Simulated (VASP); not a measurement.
# CsInF3 (P4mm) in VASP: further runs

CsInF3 is run at these levels: PBEsol; tasks: single point, relaxation of the atoms.

All numbers are computed with VASP 6.6.1; they aren't measurements. Logs are shortened: lines on timing, memory, paths and dates and some standing lists are left out, and cuts for length are marked.

## 1. The cell of the first run

It takes space group P4mm (No. 99, tetragonal). Conventional cell: a = 4.674 Å, b = 4.674 Å, c = 4.674 Å, α = 90.00°, β = 90.00°, γ = 90.00°. Within 4.3 Å of Cs (site symmetry 4mm) lie 12 F at 3.28 to 3.33 Å and 8 In at 4.03 to 4.07 Å. In (site symmetry 4mm) has 6 F at 2.34 Å within 3.1 Å. Within 3.1 Å of F (site symmetry 2mm) lie 2 In at 2.34 Å. F (site symmetry 4mm) has 2 In at 2.34 Å within 3.1 Å.

## 2. Single point, PBEsol

Input file INCAR:

```
SYSTEM = CsInF3
PREC = Accurate
ENCUT = 520
EDIFF = 1E-6
ISMEAR = -1
SIGMA = 0.1
LREAL = .False.
LASPH = .True.
NELM = 80
ALGO = Normal
ISIF = 2
LWAVE = .False.
LCHARG = .True.
GGA = PS
LELF = .True.
LVHAR = .True.
NBANDS = 30
```

Input file KPOINTS:

```
regular mesh
0
Gamma
  4 4 4
  0 0 0
```

Input file POSCAR:

```
CsInF3
1.0
    4.6743010000      0.0000000000      0.0000000000
    0.0000000000      4.6743010000      0.0000000000
    0.0000000000      0.0000000000      4.6743010000
Cs In F
1 1 3
Direct
    0.5000000000      0.5000000000      0.5064180000
    0.0000000000      0.0000000000      0.0000000000
    0.5000000000      0.0000000000      0.0000000000
    0.0000000000      0.5000000000      0.0000000000
    0.0000000000      0.0000000000      0.5000000000
```

Potentials or basis: VASP PAW PBE potentials, release 64 (Cs_sv, In_d, F).

Run with:

```bash
cat potpaw_PBE.64/Cs_sv/POTCAR potpaw_PBE.64/In_d/POTCAR potpaw_PBE.64/F/POTCAR > POTCAR
mpirun -np 1 vasp_std > vasp.out
```

OUTCAR:

```text
SYSTEM = CsInF3
   PREC = Accurate
   ENCUT = 520
   EDIFF = 1E-6
   ISMEAR = -1
   LREAL = .False.
   LASPH = .True.
   NELM = 80
   ISIF = 2
   GGA = PS

 ion  position               nearest neighbor table
   1  0.500  0.500  0.506-
   2  0.000  0.000  0.000-   3 2.34   4 2.34   5 2.34   5 2.34   4 2.34   3 2.34
   3  0.500  0.000  0.000-   2 2.34   2 2.34
   4  0.000  0.500  0.000-   2 2.34   2 2.34
   5  0.000  0.000  0.500-   2 2.34   2 2.34

  LATTYP: Found a simple cubic cell.
 ALAT       =     4.6743010000

  Lattice vectors:

 A1 = (   4.6743010000,   0.0000000000,   0.0000000000)
 A2 = (   0.0000000000,   4.6743010000,   0.0000000000)
 A3 = (   0.0000000000,   0.0000000000,   4.6743010000)

Analysis of symmetry for initial positions (statically):
=====================================================================
 Subroutine PRICEL returns:
 Original cell was already a primitive cell.

 Routine SETGRP: Setting up the symmetry group for a
 simple cubic supercell.

 Subroutine GETGRP returns: Found  8 space group operations
 (whereof  8 operations were pure point group operations)
 out of a pool of 48 trial point group operations.

The static configuration has the point symmetry C_4v.

Analysis of symmetry for dynamics (positions and initial velocities):
=====================================================================
 Subroutine PRICEL returns:
 Original cell was already a primitive cell.

 Routine SETGRP: Setting up the symmetry group for a
 simple cubic supercell.

 Subroutine GETGRP returns: Found  8 space group operations
 (whereof  8 operations were pure point group operations)
 out of a pool of 48 trial point group operations.

The dynamic configuration has the point symmetry C_4v.

 Subroutine INISYM returns: Found  8 space group operations
 (whereof  8 operations are pure point group operations),
 and found     1 'primitive' translations

----------------------------------------------------------------------------------------
[... 84 lines left out ...]
   ISTART =      0    job   : 0-new  1-cont  2-samecut
   ICHARG =      2    charge: 1-file 2-atom 10-const
   ISPIN  =      1    spin polarized calculation?
   LNONCOLLINEAR =      F non collinear calculations
   LSORBIT =      F    spin-orbit coupling
   LASPH  =      T    aspherical Exc in radial PAW
   ENCUT  =  520.0 eV  38.22 Ry    6.18 a.u.   8.69  8.69  8.69*2*pi/ulx,y,z
   NELM   =     80;   NELMIN=  2; NELMDL= -5     # of ELM steps
   EDIFF  = 0.1E-05   stopping-criterion for ELM
   LREAL  =      F    real-space projection
   EDIFFG = 0.1E-04   stopping-criterion for IOM
   NSW    =      0    number of steps for IOM
   IBRION =     -1    ionic relax: 0-MD 1-quasi-New 2-CG
   NFREE  =      0    steps in history (QN), initial steepest desc. (CG)
   ISIF   =      2    stress and relaxation
   ISYM   =      2    0-nonsym 1-usesym 2-fastsym
   POTIM  = 0.5000    time-step for ionic-motion
   TEBEG  =    0.0;   TEEND  =   0.0 temperature during run
   PSTRESS=    0.0 pullay stress
   NELECT =      43.0000    total number of electrons
   NUPDOWN=      -1.0000    fix difference up-down
   EMIN   =  10.00;   EMAX   =-10.00  energy-range for DOS
   EFERMI =   0.00;   METHOD = LEGACY
   ISMEAR =    -1;   SIGMA  =   0.10  broadening in eV -4-tet -1-fermi 0-gaus
   EFERMI_NEDOS =   21; number of points for ismear=-14 and -15
   IALGO  =     38    algorithm
   IMIX   =      4    mixing-type and parameters
     AMIX     =   0.40;   BMIX     =  1.00
     AMIX_MAG =   1.60;   BMIX_MAG =  1.00
  volume/ion in A,a.u.               =      20.43       137.84
  Fermi-wavevector in a.u.,A,eV,Ry     =   1.227009  2.318710 20.484256  1.505550
  Thomas-Fermi vector in A             =   2.361988
   LORBIT       =      0    0 simple, 1 ext, 2 COOP (PROOUT), +10 PAW based schemes
   GGA     = PS    functional components
   LHFCALC =     F    Hartree Fock is set to
   AEXX    =    0.0000 exact exchange contribution
   IVDW    =     0    specifies the selected vdW correction
   LEPSILON=     F    determine dielectric tensor
   LRPA    =     F    only Hartree local field effects (RPA)
 non-spin polarized calculation
  energy-cutoff  :      520.00
  volume of cell :      102.13
 maximum number of plane-waves:      2800
 NGX is ok and might be reduce to    36
   NGX = 17   NGY = 17   NGZ = 17

 number of electron      42.9999996 magnetization

 Free energy of the ion-electron system (eV)
  ---------------------------------------------------
  ext. energy  EPLUGINS =         0.00000000
  ---------------------------------------------------
  free energy    TOTEN  =       -21.74655892 eV

  energy without entropy =      -21.71929723  energy(sigma->0) =      -21.73292807

 E-fermi :   2.9111     XC(G=0):  -9.1844

 val. band max:        2.6342528711   @ k =   0.2500   0.2500   0.2500
 cond. band min:       3.0440012043   @ k =   0.5000   0.2500   0.0000
 fundamental gap:      0.4097483332
 Fermi energy:         2.9111023030

 k-point     1 :       0.0000    0.0000    0.0000
  band No.  band energies     occupation
      1     -20.6548      2.00000
      2     -20.4192      2.00000
      3     -20.4187      2.00000
      4     -18.5771      2.00000
      5     -11.4699      2.00000
      6     -11.4699      2.00000
[... 583 lines left out ...]
     29      11.4817      0.00000
     30      11.5047      0.00000

------------------------ aborting loop because EDIFF is reached ----------------------------------------

  FORCE on cell =-STRESS in cart. coord.  units (eV):
  Direction    XX          YY          ZZ          XY          YZ          ZX
  --------------------------------------------------------------------------------------
  -------------------------------------------------------------------------------------
  Total       -1.8386357     -1.8386357     -1.8391289      0.0000000     -0.0000000      0.0000000
  in kB      -28.8440502    -28.8440502    -28.8517874      0.0000000     -0.0000000      0.0000000
  external PRESSURE =     -28.8466293 kB  Pullay stress =       0.0000000 kB

 VOLUME and BASIS-vectors are now :
 -----------------------------------------------------------------------------
  energy-cutoff  :      520.00
  volume of cell :      102.13
      direct lattice vectors                 reciprocal lattice vectors
     4.674301000  0.000000000  0.000000000     0.213935731  0.000000000  0.000000000
     0.000000000  4.674301000  0.000000000     0.000000000  0.213935731  0.000000000
     0.000000000  0.000000000  4.674301000     0.000000000  0.000000000  0.213935731

 POSITION                                       TOTAL-FORCE (eV/Angst)
 -----------------------------------------------------------------------------------
      2.33715      2.33715      2.36715        -0.000000      0.000000     -0.027401
      0.00000      0.00000      0.00000        -0.000000     -0.000000      0.027477
      2.33715      0.00000      0.00000        -0.000000      0.000000     -0.001109
      0.00000      2.33715      0.00000        -0.000000      0.000000     -0.001109
      0.00000      0.00000      2.33715         0.000000     -0.000000      0.002143
 -----------------------------------------------------------------------------------
    total drift:                                0.000000      0.000000      0.000048

  FREE ENERGIE OF THE ION-ELECTRON SYSTEM (eV)
  ---------------------------------------------------
  free  energy   TOTEN  =       -21.7465589165 eV

  energy  without entropy=      -21.7192972332  energy(sigma->0) =      -21.73292807
```

OSZICAR:

```text
N       E                     dE             d eps       ncg     rms          rms(c)
DAV:   1     0.466065331402E+03    0.46607E+03   -0.20274E+04  1088   0.151E+03
DAV:   2     0.326573102000E+02   -0.43341E+03   -0.40335E+03  1234   0.423E+02
DAV:   3    -0.219131631090E+02   -0.54570E+02   -0.53786E+02  1262   0.150E+02
DAV:   4    -0.239577184745E+02   -0.20446E+01   -0.20385E+01  1282   0.313E+01
DAV:   5    -0.240222510581E+02   -0.64533E-01   -0.64521E-01  1400   0.548E+00    0.862E+00
DAV:   6    -0.218020717267E+02    0.22202E+01   -0.75910E+00  1544   0.275E+01    0.477E+00
DAV:   7    -0.217865899327E+02    0.15482E-01   -0.85849E-01  1182   0.497E+00    0.204E+00
DAV:   8    -0.217508189884E+02    0.35771E-01   -0.73810E-02  1250   0.207E+00    0.664E-01
DAV:   9    -0.217456403200E+02    0.51787E-02   -0.17531E-02  1576   0.123E+00    0.115E-01
DAV:  10    -0.217464578233E+02   -0.81750E-03   -0.25716E-03  1342   0.396E-01    0.621E-02
DAV:  11    -0.217465579421E+02   -0.10012E-03   -0.16610E-04  1292   0.746E-02    0.244E-02
DAV:  12    -0.217465589165E+02   -0.97434E-06   -0.84406E-06  1350   0.267E-02
   1 F= -.21746559E+02 E0= -.21732928E+02  d E =-.272617E-01
```

Wall time 48 s (1 thread of AMD EPYC 7R43 (Zen 3), shared host); peak memory 0.19 GiB.

What came out:

* Free energy: -21.7466 eV
* Pressure: -2.9 GPa
* Largest force: 0.027 eV/Å

Forces in eV/Å, atoms in the order of the input:
```
Cs   0.000  0.000 -0.027
In   0.000  0.000  0.027
F    0.000  0.000 -0.001
F    0.000  0.000 -0.001
F    0.000  0.000  0.002
```

Caveat: the PAW data sets were made with another functional, which shifts forces and pressure a little; spin-orbit coupling is left out, which moves the levels of the heavy elements; an odd number of electrons without spin polarisation forces a metal; a magnetic or distorted state may lie lower.

## 3. Relaxation of the atoms, PBEsol

Input file INCAR:

```
ALGO = Normal
EDIFF = 1E-6
EDIFFG = -0.1
ENCUT = 520
GGA = PS
IBRION = 2
ISIF = 2
ISMEAR = -1
LASPH = True
LCHARG = False
LREAL = False
LWAVE = False
NELM = 60
NSW = 60
PREC = Accurate
SIGMA = 0.1
```

Input file KPOINTS:

```
k-points
0
Gamma
  4 4 4
```

POSCAR is that of step 2.

Potentials or basis: VASP PAW PBE potentials, release 64 (Cs_sv, In_d, F).

Run with:

```bash
cat potpaw_PBE.64/Cs_sv/POTCAR potpaw_PBE.64/In_d/POTCAR potpaw_PBE.64/F/POTCAR > POTCAR
mpirun -np 1 vasp_std > vasp.out
```

Wall time 41 s (1 thread of AMD EPYC 7R43 (Zen 3), shared host); peak memory 0.19 GiB.

It converged, with:

```yaml
Free_energy: -21.7466 eV
Pressure_after_relaxing: -2.9 GPa
Largest_force_after_relaxing: 0.027 eV/Å
```

Forces in eV/Å, atoms in the order of the input:
```
Cs   0.000  0.000 -0.027
In   0.000  0.000  0.027
F    0.000  0.000 -0.001
F    0.000  0.000 -0.001
F    0.000  0.000  0.002
```

Final structure:
```cif
data_structure
_symmetry_space_group_name_H-M 'P 1'
_symmetry_Int_Tables_number 1
_cell_length_a 4.6743
_cell_length_b 4.6743
_cell_length_c 4.6743
_cell_angle_alpha 90.000
_cell_angle_beta 90.000
_cell_angle_gamma 90.000
_cell_volume 102.13
loop_
_atom_site_label
_atom_site_type_symbol
_atom_site_fract_x
_atom_site_fract_y
_atom_site_fract_z
_atom_site_occupancy
Cs1 Cs 0.50000 0.50000 0.50642 1
In1 In 0.00000 0.00000 0.00000 1
F1 F 0.50000 0.00000 0.00000 1
F2 F 0.00000 0.50000 0.00000 1
F3 F 0.00000 0.00000 0.50000 1
```

Levels at points of the mesh, in eV from the Fermi level:
| k point | band 18 | band 19 | band 20 | band 21 | band 22 | band 23 | band 24 | band 25 |
| --- | --- | --- | --- | --- | --- | --- | --- | --- |
| (0.00, 0.00, 0.00) | -4.68 | -4.48 | -4.48 | -4.48 | -2.60 | 4.04 | 4.04 | 4.82 |
| (0.50, 0.00, 0.00) | -4.72 | -4.72 | -4.60 | -4.60 | -0.35 | 3.15 | 4.77 | 5.39 |
| (0.00, 0.00, 0.50) | -4.72 | -4.72 | -4.60 | -4.60 | -0.35 | 3.15 | 4.77 | 5.39 |
| (0.50, 0.50, 0.00) | -4.69 | -4.61 | -4.61 | -4.36 | 0.82 | 4.31 | 4.31 | 5.16 |
| (0.00, 0.50, 0.50) | -4.69 | -4.61 | -4.61 | -4.36 | 0.82 | 4.31 | 4.31 | 5.16 |
| (0.50, 0.50, 0.50) | -4.68 | -4.35 | -4.35 | -4.35 | 2.15 | 2.80 | 2.80 | 2.80 |

Caveat: the relaxation stopped at its first step, so nothing moved; the PAW data sets were made with another functional, which shifts forces and pressure a little; spin-orbit coupling is left out, which moves the levels of the heavy elements; an odd number of electrons without spin polarisation forces a metal; a magnetic or distorted state may lie lower; the relaxation stopped at a loose force limit of 0.1 eV/Å, so its end isn't a converged minimum.
